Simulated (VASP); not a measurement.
# MoOs (P-6m2) in VASP: single point with LDA

Aim: the single point of MoOs with LDA.

Program: VASP 6.6.1. These are calculated values, not measurements. Logs are shortened: lines on timing, memory, paths and dates and some standing lists are left out, and cuts for length are marked.

### Step 1. The cell of the first run

The structure is hexagonal, space group P-6m2 (No. 187). The conventional cell has a = 2.782 Å, b = 2.782 Å, c = 4.507 Å, α = 90.00°, β = 90.00°, γ = 120.00°. Within 3.6 Å of Mo (site symmetry -6m2) lie 6 Os at 2.77 Å and 6 Mo at 2.78 Å. Os (site symmetry -6m2) has 6 Mo at 2.77 Å and 6 Os at 2.78 Å within 3.6 Å.

### Step 2. Single point, LDA, non-collinear spin, zero start, spin-orbit coupling

Input file INCAR:

```
  PREC = Accurate
  ENCUT = 520
  EDIFF = 1E-6
  ISMEAR = -1
  SIGMA = 0.05
  LREAL = False
  LASPH = True
  NELM = 150
  ALGO = Normal
  ISIF = 2
  LWAVE = False
  LCHARG = True
  MAGMOM = 0 0 0 0 0 0
  LORBIT = 11
  LSORBIT = True
  GGA_COMPAT = False
  LORBMOM = True
  LMAXMIX = 4
  GGA = CA
  LVHAR = True
  NBANDS = 34
```

Input file KPOINTS:

```
Automatic mesh
0
Gamma
  9 9 5
```

Input file POSCAR:

```
MoOs
1.0
    2.7817556855      0.0000000000      0.0000000000
   -1.3908778428      2.4090710908      0.0000000000
    0.0000000000      0.0000000000      4.5070550000
Mo Os
1 1
Direct
    0.6666666700      0.3333333300      0.5000000000
    0.3333333300      0.6666666700      0.0000000000
```

Potentials or basis: VASP PAW LDA potentials, release 64 (Mo_sv, Os).

Run with:

```console
> cat potpaw_LDA.64/Mo_sv/POTCAR potpaw_LDA.64/Os/POTCAR > POTCAR
> mpirun -np 1 vasp_ncl > vasp.out
```

OUTCAR:

```text
PREC = Accurate
   ENCUT = 520
   EDIFF = 1E-6
   ISMEAR = -1
   LREAL = False
   LASPH = True
   NELM = 150
   ISIF = 2
   LORBIT = 11
   LSORBIT = True
   GGA = CA

 ion  position               nearest neighbor table
   1  0.667  0.333  0.500-   2 2.77   2 2.77   2 2.77   2 2.77   2 2.77   2 2.77
   2  0.333  0.667  0.000-   1 2.77   1 2.77   1 2.77   1 2.77   1 2.77   1 2.77

  LATTYP: Found a hexagonal cell.
 ALAT       =     2.7817556855
 C/A-ratio  =     1.6202195698

  Lattice vectors:

 A1 = (   2.7817556855,   0.0000000000,   0.0000000000)
 A2 = (  -1.3908778428,   2.4090710908,   0.0000000000)
 A3 = (   0.0000000000,   0.0000000000,   4.5070550000)

Analysis of symmetry for initial positions (statically):
=====================================================================
 Subroutine PRICEL returns:
 Original cell was already a primitive cell.

 Routine SETGRP: Setting up the symmetry group for a
 hexagonal supercell.

 Subroutine GETGRP returns: Found 12 space group operations
 (whereof 12 operations were pure point group operations)
 out of a pool of 24 trial point group operations.

The static configuration has the point symmetry D_3h.

Analysis of symmetry for dynamics (positions and initial velocities):
=====================================================================
 Subroutine PRICEL returns:
 Original cell was already a primitive cell.

 Routine SETGRP: Setting up the symmetry group for a
 hexagonal supercell.

 Subroutine GETGRP returns: Found 12 space group operations
 (whereof 12 operations were pure point group operations)
 out of a pool of 24 trial point group operations.

The dynamic configuration has the point symmetry D_3h.

Analysis of structural, dynamic, and magnetic symmetry:
=====================================================================
 Subroutine PRICEL returns:
 Original cell was already a primitive cell.

 Routine SETGRP: Setting up the symmetry group for a
 hexagonal supercell.

 Subroutine GETGRP returns: Found 12 space group operations
 (whereof 12 operations were pure point group operations)
 out of a pool of 24 trial point group operations.

The overall configuration has the point symmetry D_3h.

 Subroutine INISYM returns: Found 12 space group operations
 (whereof 12 operations are pure point group operations),
 and found     1 'primitive' translations

----------------------------------------------------------------------------------------

                                     Primitive cell

  volume of cell :      30.2038

  direct lattice vectors                    reciprocal lattice vectors
     2.781755685  0.000000000  0.000000000     0.359485200  0.207548877  0.000000000
    -1.390877843  2.409071091  0.000000000     0.000000000  0.415097754  0.000000000
     0.000000000  0.000000000  4.507055000     0.000000000  0.000000000  0.221874373

  length of vectors
     2.781755685  2.781755686  4.507055000     0.415097754  0.415097754  0.221874373

  position of ions in fractional coordinates (direct lattice)
     0.666666670  0.333333330  0.500000000
     0.333333330  0.666666670  0.000000000

  ion indices of the primitive-cell ions
   primitive index   ion index
                 1           1
                 2           2

----------------------------------------------------------------------------------------

 KPOINTS: Automatic mesh

Automatic generation of k-mesh.
 Grid dimensions read from file:
 generate k-points for:    9    9    5

 Generating k-lattice:

  Cartesian coordinates                     Fractional coordinates (reciprocal lattice)
     0.039942800  0.023060986  0.000000000     0.111111111 -0.000000000  0.000000000
     0.000000000  0.046121973  0.000000000     0.000000000  0.111111111  0.000000000
     0.000000000  0.000000000  0.044374875     0.000000000  0.000000000  0.200000000

  Length of vectors
     0.046121973  0.046121973  0.044374875

  Shift w.r.t. Gamma in fractional coordinates (k-lattice)
     0.000000000  0.000000000  0.000000000

 Subroutine IBZKPT returns following result:
 ===========================================

 Found     57 irreducible k-points:

 Following reciprocal coordinates:
            Coordinates               Weight
  0.000000  0.000000  0.000000      1.000000
  0.111111  0.000000  0.000000      3.000000
 -0.111111 -0.000000  0.000000      3.000000
  0.222222  0.000000  0.000000      3.000000
 -0.222222 -0.000000  0.000000      3.000000
  0.333333  0.000000  0.000000      3.000000
[... 16 lines left out ...]
  0.222222  0.000000  0.200000      6.000000
[... 19 lines left out ...]
   NELM   =    150;   NELMIN=  2; NELMDL= -5     # of ELM steps
   EDIFF  = 0.1E-05   stopping-criterion for ELM
   LREAL  =      F    real-space projection
   EDIFFG = 0.1E-04   stopping-criterion for IOM
   NSW    =      0    number of steps for IOM
   IBRION =     -1    ionic relax: 0-MD 1-quasi-New 2-CG
   NFREE  =      0    steps in history (QN), initial steepest desc. (CG)
   ISIF   =      2    stress and relaxation
   ISYM   =      2    0-nonsym 1-usesym 2-fastsym
   POTIM  = 0.5000    time-step for ionic-motion
   TEBEG  =    0.0;   TEEND  =   0.0 temperature during run
   PSTRESS=    0.0 pullay stress
   NELECT =      22.0000    total number of electrons
   NUPDOWN=      -1.0000    fix difference up-down
   EMIN   =  10.00;   EMAX   =-10.00  energy-range for DOS
   EFERMI =   0.00;   METHOD = LEGACY
   ISMEAR =    -1;   SIGMA  =   0.05  broadening in eV -4-tet -1-fermi 0-gaus
   EFERMI_NEDOS =   21; number of points for ismear=-14 and -15
   IALGO  =     38    algorithm
   IMIX   =      4    mixing-type and parameters
     AMIX     =   0.40;   BMIX     =  1.00
     AMIX_MAG =   1.60;   BMIX_MAG =  1.00
  volume/ion in A,a.u.               =      15.10       101.91
  Fermi-wavevector in a.u.,A,eV,Ry     =   1.472975  2.783518 29.519935  2.169654
  Thomas-Fermi vector in A             =   2.587924
   LORBIT       =     11    0 simple, 1 ext, 2 COOP (PROOUT), +10 PAW based schemes
   GGA     = CA    functional components
   LHFCALC =     F    Hartree Fock is set to
   AEXX    =    0.0000 exact exchange contribution
   IVDW    =     0    specifies the selected vdW correction
   LEPSILON=     F    determine dielectric tensor
   LRPA    =     F    only Hartree local field effects (RPA)
  energy-cutoff  :      520.00
  volume of cell :       30.20
 maximum number of plane-waves:      1654
 NGX is ok and might be reduce to    24
   NGX = 11   NGY = 11   NGZ = 17

 number of electron      22.0000000 magnetization       0.0000000      0.0000000      0.0000000

 number of electron      22.0000001 magnetization       0.0000000      0.0000000     -0.0000000

 number of electron      22.0000001 magnetization       0.0000000     -0.0000000     -0.0000000

 Free energy of the ion-electron system (eV)
  ---------------------------------------------------
  ext. energy  EPLUGINS =         0.00000000
  ---------------------------------------------------
  free energy    TOTEN  =       -25.05247540 eV

  energy without entropy =      -25.03959073  energy(sigma->0) =      -25.04603306

 E-fermi :  10.2816     XC(G=0): -13.7648

 val. band max:       10.2794010932   @ k =   0.1111   0.1111   0.0000
 cond. band min:      10.2912010356   @ k =   0.1111   0.0000   0.0000
 fundamental gap:      0.0117999424
 Fermi energy:        10.2816330004

 k-point     1 :       0.0000    0.0000    0.0000
  band No.  band energies     occupation
      1     -50.1476      1.00000
      2     -50.1476      1.00000
      3     -25.7299      1.00000
      4     -25.7299      1.00000
      5     -23.3904      1.00000
      6     -23.3904      1.00000
[... 877 lines left out ...]
     33      21.7155      0.00000
     34      21.7934      0.00000

 [... further k-points ...]
[... 5 lines left out ...]
  --------------------------------------------------------------------------------------
  -------------------------------------------------------------------------------------
  Total       -2.8619727     -2.8619727     -2.9652419      0.0000000     -0.0000000      0.0000000
  in kB     -151.8149751   -151.8149751   -157.2929476      0.0000000     -0.0000000      0.0000000
  external PRESSURE =    -153.6409659 kB  Pullay stress =       0.0000000 kB

 VOLUME and BASIS-vectors are now :
 -----------------------------------------------------------------------------
  energy-cutoff  :      520.00
  volume of cell :       30.20
      direct lattice vectors                 reciprocal lattice vectors
     2.781755685  0.000000000  0.000000000     0.359485200  0.207548877  0.000000000
    -1.390877843  2.409071091  0.000000000     0.000000000  0.415097754  0.000000000
     0.000000000  0.000000000  4.507055000     0.000000000  0.000000000  0.221874373

 POSITION                                       TOTAL-FORCE (eV/Angst)
 -----------------------------------------------------------------------------------
      1.39088      0.80302      2.25353         0.000000     -0.000000      0.000000
     -0.00000      1.60605      0.00000        -0.000000      0.000000      0.000000
 -----------------------------------------------------------------------------------
    total drift:                               -0.000022      0.000013      0.000000

  FREE ENERGIE OF THE ION-ELECTRON SYSTEM (eV)
  ---------------------------------------------------
  free  energy   TOTEN  =       -25.0524753962 eV

  energy  without entropy=      -25.0395907291  energy(sigma->0) =      -25.04603306

 orbital moment (x)

 # of ion     p       d       tot
 ----------------------------------------
  1        -0.000  -0.000  -0.000
  2         0.000   0.000   0.000
 ----------------------------------------
            0.000  -0.000  -0.000

 orbital moment (y)

 # of ion     p       d       tot
 ----------------------------------------
  1         0.000   0.000   0.000
  2         0.000  -0.000  -0.000
 ----------------------------------------
            0.000   0.000   0.000

 orbital moment (z)

 # of ion     p       d       tot
 ----------------------------------------
  1         0.000   0.000   0.000
  2         0.000   0.000   0.000
 ----------------------------------------
            0.000   0.000   0.000

 Spin-Orbit-Coupling matrix elements

 Ion:    1  E_soc:     -0.2243907
 l=   1
     0.0000000    -0.0317792    -0.0320315
    -0.0317792     0.0000000    -0.0317792
    -0.0320315    -0.0317792     0.0000000
 l=   2
     0.0000000    -0.0009861     0.0000000    -0.0009861    -0.0040858
    -0.0009861     0.0000000    -0.0036124    -0.0013504    -0.0009861
     0.0000000    -0.0036124     0.0000000    -0.0036124     0.0000000
    -0.0009861    -0.0013504    -0.0036124     0.0000000    -0.0009861
    -0.0040858    -0.0009861     0.0000000    -0.0009861     0.0000000
 l=   3
     0.0000000     0.0000000     0.0000000     0.0000000     0.0000000     0.0000000     0.0000000
     0.0000000     0.0000000     0.0000000     0.0000000     0.0000000     0.0000000     0.0000000
     0.0000000     0.0000000     0.0000000     0.0000000     0.0000000     0.0000000     0.0000000
     0.0000000     0.0000000     0.0000000     0.0000000     0.0000000     0.0000000     0.0000000
     0.0000000     0.0000000     0.0000000     0.0000000     0.0000000     0.0000000     0.0000000
     0.0000000     0.0000000     0.0000000     0.0000000     0.0000000     0.0000000     0.0000000
     0.0000000     0.0000000     0.0000000     0.0000000     0.0000000     0.0000000     0.0000000

 Ion:    2  E_soc:     -0.6898715
 l=   1
     0.0000000    -0.0418698    -0.0428977
    -0.0418698     0.0000000    -0.0418698
    -0.0428977    -0.0418698     0.0000000
 l=   2
     0.0000000    -0.0148177     0.0000000    -0.0148177    -0.0601193
    -0.0148177     0.0000000    -0.0420914    -0.0147258    -0.0148177
     0.0000000    -0.0420914     0.0000000    -0.0420914     0.0000000
    -0.0148177    -0.0147258    -0.0420914     0.0000000    -0.0148177
    -0.0601193    -0.0148177     0.0000000    -0.0148177     0.0000000
 l=   3
     0.0000000     0.0000000     0.0000000     0.0000000     0.0000000     0.0000000     0.0000000
     0.0000000     0.0000000     0.0000000     0.0000000     0.0000000     0.0000000     0.0000000
     0.0000000     0.0000000     0.0000000     0.0000000     0.0000000     0.0000000     0.0000000
     0.0000000     0.0000000     0.0000000     0.0000000     0.0000000     0.0000000     0.0000000
     0.0000000     0.0000000     0.0000000     0.0000000     0.0000000     0.0000000     0.0000000
     0.0000000     0.0000000     0.0000000     0.0000000     0.0000000     0.0000000     0.0000000
     0.0000000     0.0000000     0.0000000     0.0000000     0.0000000     0.0000000     0.0000000

 total charge

# of ion       s       p       d       tot
------------------------------------------
    1        2.377   6.202   3.950  12.529
    2        0.661   0.684   6.150   7.495
--------------------------------------------------
tot          3.038   6.886  10.100  20.024

 magnetization (x)

# of ion       s       p       d       tot
------------------------------------------
    1        0.000   0.000   0.000   0.000
    2        0.000  -0.000   0.000  -0.000
--------------------------------------------------
tot          0.000  -0.000   0.000  -0.000

 magnetization (y)

# of ion       s       p       d       tot
------------------------------------------
    1        0.000   0.000  -0.000  -0.000
    2       -0.000   0.000  -0.000  -0.000
--------------------------------------------------
tot         -0.000   0.000  -0.000  -0.000

 magnetization (z)

# of ion       s       p       d       tot
------------------------------------------
    1       -0.000   0.000   0.000   0.000
    2        0.000   0.000   0.000   0.000
--------------------------------------------------
tot          0.000   0.000   0.000   0.000
```

It took 55 s on 1 thread of Intel Xeon 6975P-C (Granite Rapids), shared host; peak memory 0.26 GiB.

Results:

```yaml
Free_energy: -25.0525 eV
Pressure: -15.4 GPa
Net_moment: 0.00 μB per cell
Valence_electrons_inside_the_program's_atomic_spheres: Mo 12.53; Os 7.50
```

Moments on the atoms (μB; x, y, z):
```
Mo  0.00 0.00 0.00
Os  0.00 0.00 0.00
```
